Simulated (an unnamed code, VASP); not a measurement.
# Cross-check of CdO (Monteponite) between VASP and the unnamed code, part 2 of 2

One calculation is typed for both programs; each brings its own data sets and cutoff. How far apart do they land?

VASP 6.6.1 and the unnamed code.

So far. Step 2 (VASP: band structure, HSE06): The k-mesh is coarse for exact exchange; levels may shift by about 0.1 eV on a finer one. The PAW data sets were made with PBE, which is usual practice but a small mismatch for other functionals.

### 4. Side by side

Known differences besides the PAW data sets themselves: exact exchange at q = 0 is treated differently, which shows on coarse meshes; VASP keeps PBE cores, the unnamed code makes them for the functional; the data sets hold 26 valence electrons in the unnamed code (default PAW (the set named soft_2) files) and 18 in VASP; the cutoff is 420 eV in the unnamed code and 460 eV in VASP; VASP takes a coarser grid for exact exchange (PRECFOCK = Fast). Total energies have different zeros and are not compared.

Compared:

```csv
quantity,unnamed code,VASP,difference
gap over the path points (eV),0.944,0.917,+0.027
```

Levels at points of the path, from each program's valence-band top (eV; 4 filled, then empty):

```csv
k (reciprocal lattice),unnamed code,VASP
0.000 0.000 0.000,-7.30 -1.40 -1.40 -1.40 0.94,-7.26 -1.36 -1.36 -1.36 0.92
0.500 0.000 0.500,-6.55 -4.60 -2.46 -2.46 5.68,-6.51 -4.61 -2.45 -2.45 5.65
0.500 0.222 0.722,-6.67 -3.40 -3.06 -1.95 7.82,-6.63 -3.40 -3.06 -1.94 7.80
0.403 0.347 0.750,-6.82 -3.63 -3.04 -1.43 7.36,-6.79 -3.64 -3.04 -1.42 7.35
0.125 0.125 0.250,-7.21 -2.95 -1.54 -0.64 3.52,-7.17 -2.95 -1.52 -0.62 3.51
0.278 0.278 0.278,-7.21 -3.71 -0.56 -0.56 4.43,-7.17 -3.71 -0.55 -0.55 4.42
0.500 0.500 0.500,-7.00 -4.12 0.00 0.00 5.90,-6.96 -4.13 0.00 0.00 5.91
0.556 0.389 0.556,-7.00 -4.01 -1.17 -0.37 7.23,-6.96 -4.02 -1.18 -0.36 7.25
0.583 0.250 0.667,-6.80 -3.60 -3.04 -1.50 7.45,-6.76 -3.61 -3.04 -1.50 7.43
0.500 0.306 0.694,-6.80 -3.51 -2.85 -1.51 8.10,-6.77 -3.51 -2.85 -1.50 8.09
```

Among the levels compared (up to four filled and three empty ones at each point), filled levels agree within 41 meV and empty ones within 28 meV.

### 5. The unnamed code: band structure, PBE0

Levels along a path test the potential and the projectors away from the mesh points.

The input, input.yaml:

```yaml
crystal:
  lattice:
    - [0.0, 2.34765, 2.34765]
    - [2.34765, 0.0, 2.34765]
    - [2.34765, 2.34765, 0.0]
  atoms:
    - { symbol: Cd, position: [0.0, 0.0, 0.0] }
    - { symbol: O, position: [0.5, 0.5, 0.5] }
hamiltonian:
  xc: pbe0
  pseudopotentials: { kind: paw }
kpoints:
  mp_grid: { grid: [5, 5, 5] }
  band_path:
    path:
      - [0.0, 0.0, 0.0]
      - [0.5, 0.0, 0.5]
      - [0.5, 0.22222, 0.72222]
      - [0.40278, 0.34722, 0.75]
      - [0.125, 0.125, 0.25]
      - [0.27778, 0.27778, 0.27778]
      - [0.5, 0.5, 0.5]
      - [0.55556, 0.38889, 0.55556]
      - [0.58333, 0.25, 0.66667]
      - [0.5, 0.30556, 0.69444]
      - [0.48611, 0.48611, 0.52778]
      - [0.625, 0.25, 0.625]
      - [0.5, 0.0, 0.5]
    npoints: 1
scf:
  occupations: { method: gaussian, width: 0.03 }
  n_extra_bands: 7
output:
  forces: true
  stress: true
  eigenvalues: true
```

Launch:

```console
$ dft run input.yaml --threads 4 --pin off --max-ram 9216MiB --backend cpu --events-out ev --progress --plain --runs-dir out
```

Numbers of over 12 decimals in the logs are rounded to 6 here.

Output:

```text
[...]
Crystal: 2 atoms, lattice volume = 25.878 Å³
Basis set: ecut = 420 eV, 531 PW (Γ), exchange–correlation on 48×48×48 points (8 copies of the dense FFT grid, shifted against one another)
Bands: 20, of which v1, the nominal top of the filled ones, is band 13 counted from 1 (12 counted from 0)
Symmetry: 48 space group operations
[...]
k-points: 10 of 125
[...]
--- Band table (eV; the first three rows and the last of 10) ---
  k-point 0: bands = [... 9 lower, 3.9997, 9.9343, 9.9343, 9.9343, 12.9344, 28.1416, 30.8935, 30.8935, ... 3 higher]
  k-point 1: bands = [... 9 lower, 3.9721, 8.1439, 10.4324, 10.4324, 15.3711, 25.0756, 28.6484, 28.6484, ... 3 higher]
  k-point 2: bands = [... 9 lower, 4.2495, 7.2258, 11.1964, 11.1964, 17.6488, 21.8737, 26.1407, 26.1407, ... 3 higher]
  k-point 9: bands = [... 9 lower, 4.4635, 7.7466, 8.5713, 9.9410, 19.7679, 22.0002, 23.1042, 25.8355, ... 3 higher]
[key lines of the parts left out:]
Free energy (F): -8824.313528 eV
Fermi energy:    12.066479 eV
P = ⅓ Tr σ = 0.8548 GPa (8.548 kbar)
```

Wall time 10 s (4 threads of Arm Neoverse V2, shared host); peak memory 0.62 GiB.

### 6. VASP: band structure, PBE0

The same cell, functional, mesh and smearing now go to VASP, with its own data sets and cutoff.

The input, INCAR:

```
SYSTEM = CdO
PREC = Accurate
ENCUT = 460
EDIFF = 1E-06
NELM = 100
ISMEAR = 0
SIGMA = 0.03
LREAL = .FALSE.
ALGO = Normal
LHFCALC = .TRUE.
AEXX = 0.25
GGA = PE
LASPH = .TRUE.
NBANDS = 15
PRECFOCK = Fast
HFRCUT = -1
LORBIT = 11
LWAVE = .FALSE.
LCHARG = .FALSE.
KPAR = 4
```

The input, POSCAR:

```
CdO
1.0
    0.0000000000      2.3476500000      2.3476500000
    2.3476500000      0.0000000000      2.3476500000
    2.3476500000      2.3476500000      0.0000000000
Cd O
1 1
Direct
    0.0000000000      0.0000000000      0.0000000000
    0.5000000000      0.5000000000      0.5000000000
```

The input, KPOINTS:

```
Automatic mesh
0
Gamma
5 5 5
0 0 0
```

The input, KPOINTS_OPT:

```
Line mode
10
Line-mode
Reciprocal
  0.00000000   0.00000000   0.00000000 GAMMA
  0.50000000   0.00000000   0.50000000 X

  0.50000000   0.00000000   0.50000000 X
  0.50000000   0.25000000   0.75000000 W

  0.50000000   0.25000000   0.75000000 W
  0.37500000   0.37500000   0.75000000 K

  0.37500000   0.37500000   0.75000000 K
  0.00000000   0.00000000   0.00000000 GAMMA

  0.00000000   0.00000000   0.00000000 GAMMA
  0.50000000   0.50000000   0.50000000 L

  0.50000000   0.50000000   0.50000000 L
  0.62500000   0.25000000   0.62500000 U

  0.62500000   0.25000000   0.62500000 U
  0.50000000   0.25000000   0.75000000 W

  0.50000000   0.25000000   0.75000000 W
  0.50000000   0.50000000   0.50000000 L

  0.50000000   0.50000000   0.50000000 L
  0.37500000   0.37500000   0.75000000 K

  0.62500000   0.25000000   0.62500000 U
  0.50000000   0.00000000   0.50000000 X
```

Potentials, in the order of the species: Cd and O (PBE family, release 64).

Launch:

```console
$ mpirun -np 4 vasp_std
```

Output:

```text
[banner, memory and clock lines left out]
running    4 mpi-ranks, on    1 nodes
[...]
LDA part: xc-table for (Slater+PW92), standard interpolation
 found WAVECAR, reading the header
 POSCAR, INCAR and KPOINTS ok, starting setup
[...]
HFRCUT set to (new)   9.174530
 reading WAVECAR
 the WAVECAR file was read successfully
 initial charge from wavefunction
 entering main loop
       N       E                     dE             d eps       ncg     rms          rms(c)
DAV:   1    -0.106106707923E+02   -0.10611E+02   -0.96342E-01   307   0.129E+01    0.255E+00
DAV:   2    -0.105873214517E+02    0.23349E-01   -0.11056E-01   307   0.369E+00    0.131E+00
DAV:   3    -0.105781352479E+02    0.91862E-02   -0.34300E-02   321   0.203E+00    0.729E-01
DAV:   4    -0.105779177038E+02    0.21754E-03   -0.29936E-03   356   0.908E-01    0.423E-01
[...]
DAV:   9    -0.105773772229E+02    0.33799E-05   -0.17071E-06   247   0.162E-02    0.323E-02
DAV:  10    -0.105773760549E+02    0.11680E-05   -0.70893E-07   150   0.916E-03    0.194E-02
DAV:  11    -0.105773756426E+02    0.41224E-06   -0.15061E-07   150   0.445E-03
   1 F= -.10577376E+02 E0= -.10577376E+02  d E =-.277281E-25
 Start KPOINTS_OPT (optional k-point list driver)
k-point batch [1-10\100]
       N       E                     dE             ncg
DAV:   1     0.346745203999E+03   -0.33822E+04      308
DAV:   2    -0.107190443973E+04   -0.14186E+04      335
DAV:   3    -0.112490479687E+04   -0.53000E+02      370
DAV:   4    -0.112537821259E+04   -0.47342E+00      412
DAV:   5    -0.112537965471E+04   -0.14421E-02      398
DAV:   6    -0.112537965919E+04   -0.44784E-05      398
DAV:   7    -0.112537965920E+04   -0.17264E-07      318
[...]
k-point batch [91-100\100]
       N       E                     dE             ncg
DAV:   1     0.356927766221E+03   -0.75614E+04      300
DAV:   2    -0.109358200744E+04   -0.14505E+04      356
DAV:   3    -0.114631874789E+04   -0.52737E+02      356
DAV:   4    -0.114673600470E+04   -0.41726E+00      384
DAV:   5    -0.114673723993E+04   -0.12352E-02      398
DAV:   6    -0.114673724397E+04   -0.40381E-05      391
DAV:   7    -0.114673724399E+04   -0.15018E-07      311
```

From OUTCAR (step 6):

```text
 POSITION                                       TOTAL-FORCE (eV/Angst)
 -----------------------------------------------------------------------------------
      0.00000      0.00000      0.00000         0.000000     -0.000000     -0.000000
      2.34765      2.34765      2.34765        -0.000000      0.000000      0.000000
 -----------------------------------------------------------------------------------
    total drift:                                0.000000      0.000000      0.000000

  FREE ENERGIE OF THE ION-ELECTRON SYSTEM (eV)
  ---------------------------------------------------
  free  energy   TOTEN  =       -10.5773756426 eV

  energy  without entropy=      -10.5773756426  energy(sigma->0) =      -10.57737564

[... 2 parts as in an earlier step ...]

[... 1 further part left out ...]
[key lines of the parts left out:]
E-fermi :   0.7373
```

The k-mesh is coarse for unscreened exact exchange, which converges slowly with it.

### 7. Comparison

The two programs side by side:

```csv
quantity,unnamed code,VASP,difference
gap over the path points (eV),1.605,1.584,+0.021
```

Levels at points of the path, from each program's valence-band top (eV; 4 filled, then empty):

```csv
k (reciprocal lattice),unnamed code,VASP
0.000 0.000 0.000,-7.33 -1.40 -1.40 -1.40 1.60,-7.29 -1.36 -1.36 -1.36 1.58
0.500 0.000 0.500,-6.58 -4.63 -2.48 -2.48 6.39,-6.54 -4.64 -2.46 -2.46 6.37
0.500 0.222 0.722,-6.70 -3.43 -3.08 -1.97 8.55,-6.66 -3.43 -3.08 -1.97 8.54
0.403 0.347 0.750,-6.85 -3.66 -3.07 -1.44 8.10,-6.81 -3.67 -3.07 -1.44 8.08
0.125 0.125 0.250,-7.24 -2.98 -1.55 -0.64 4.22,-7.19 -2.97 -1.52 -0.62 4.21
0.278 0.278 0.278,-7.24 -3.74 -0.57 -0.57 5.15,-7.20 -3.73 -0.55 -0.55 5.14
0.500 0.500 0.500,-7.03 -4.16 0.00 0.00 6.60,-6.99 -4.16 0.00 0.00 6.62
0.556 0.389 0.556,-7.03 -4.05 -1.19 -0.37 7.94,-6.98 -4.05 -1.18 -0.37 7.96
0.583 0.250 0.667,-6.83 -3.63 -3.06 -1.52 8.18,-6.79 -3.64 -3.06 -1.51 8.16
0.500 0.306 0.694,-6.83 -3.54 -2.88 -1.52 8.84,-6.79 -3.54 -2.88 -1.52 8.83
```

Among the levels compared (up to four filled and three empty ones at each point), filled levels agree within 45 meV and empty ones within 28 meV.

### 8. Results

```yaml
difference_in_gap_over_the_path_points_band_structure_hse06: 0.027 eV
difference_in_gap_over_the_path_points_band_structure_pbe0: 0.021 eV
```

What this shows: The difference in gap over the path points is 0.027 eV (band structure, HSE06), within the 0.08 eV picked in this series as the mark of a large difference. How closely two codes agree says nothing of how well the functional describes the real material.

[Lines on the potential files, build, host, timing and source positions are cut from VASP's logs without a mark.]

[Logs are printed without paths, hosts, clocks, repeated set-up lines and the standing remarks that a program may print on its own settings, such as how far it seeks lower states.]

[Hosts, paths, dates, database ids (printed as entryN), source tags and the programs' standing remarks are cut or masked in the printed files.]
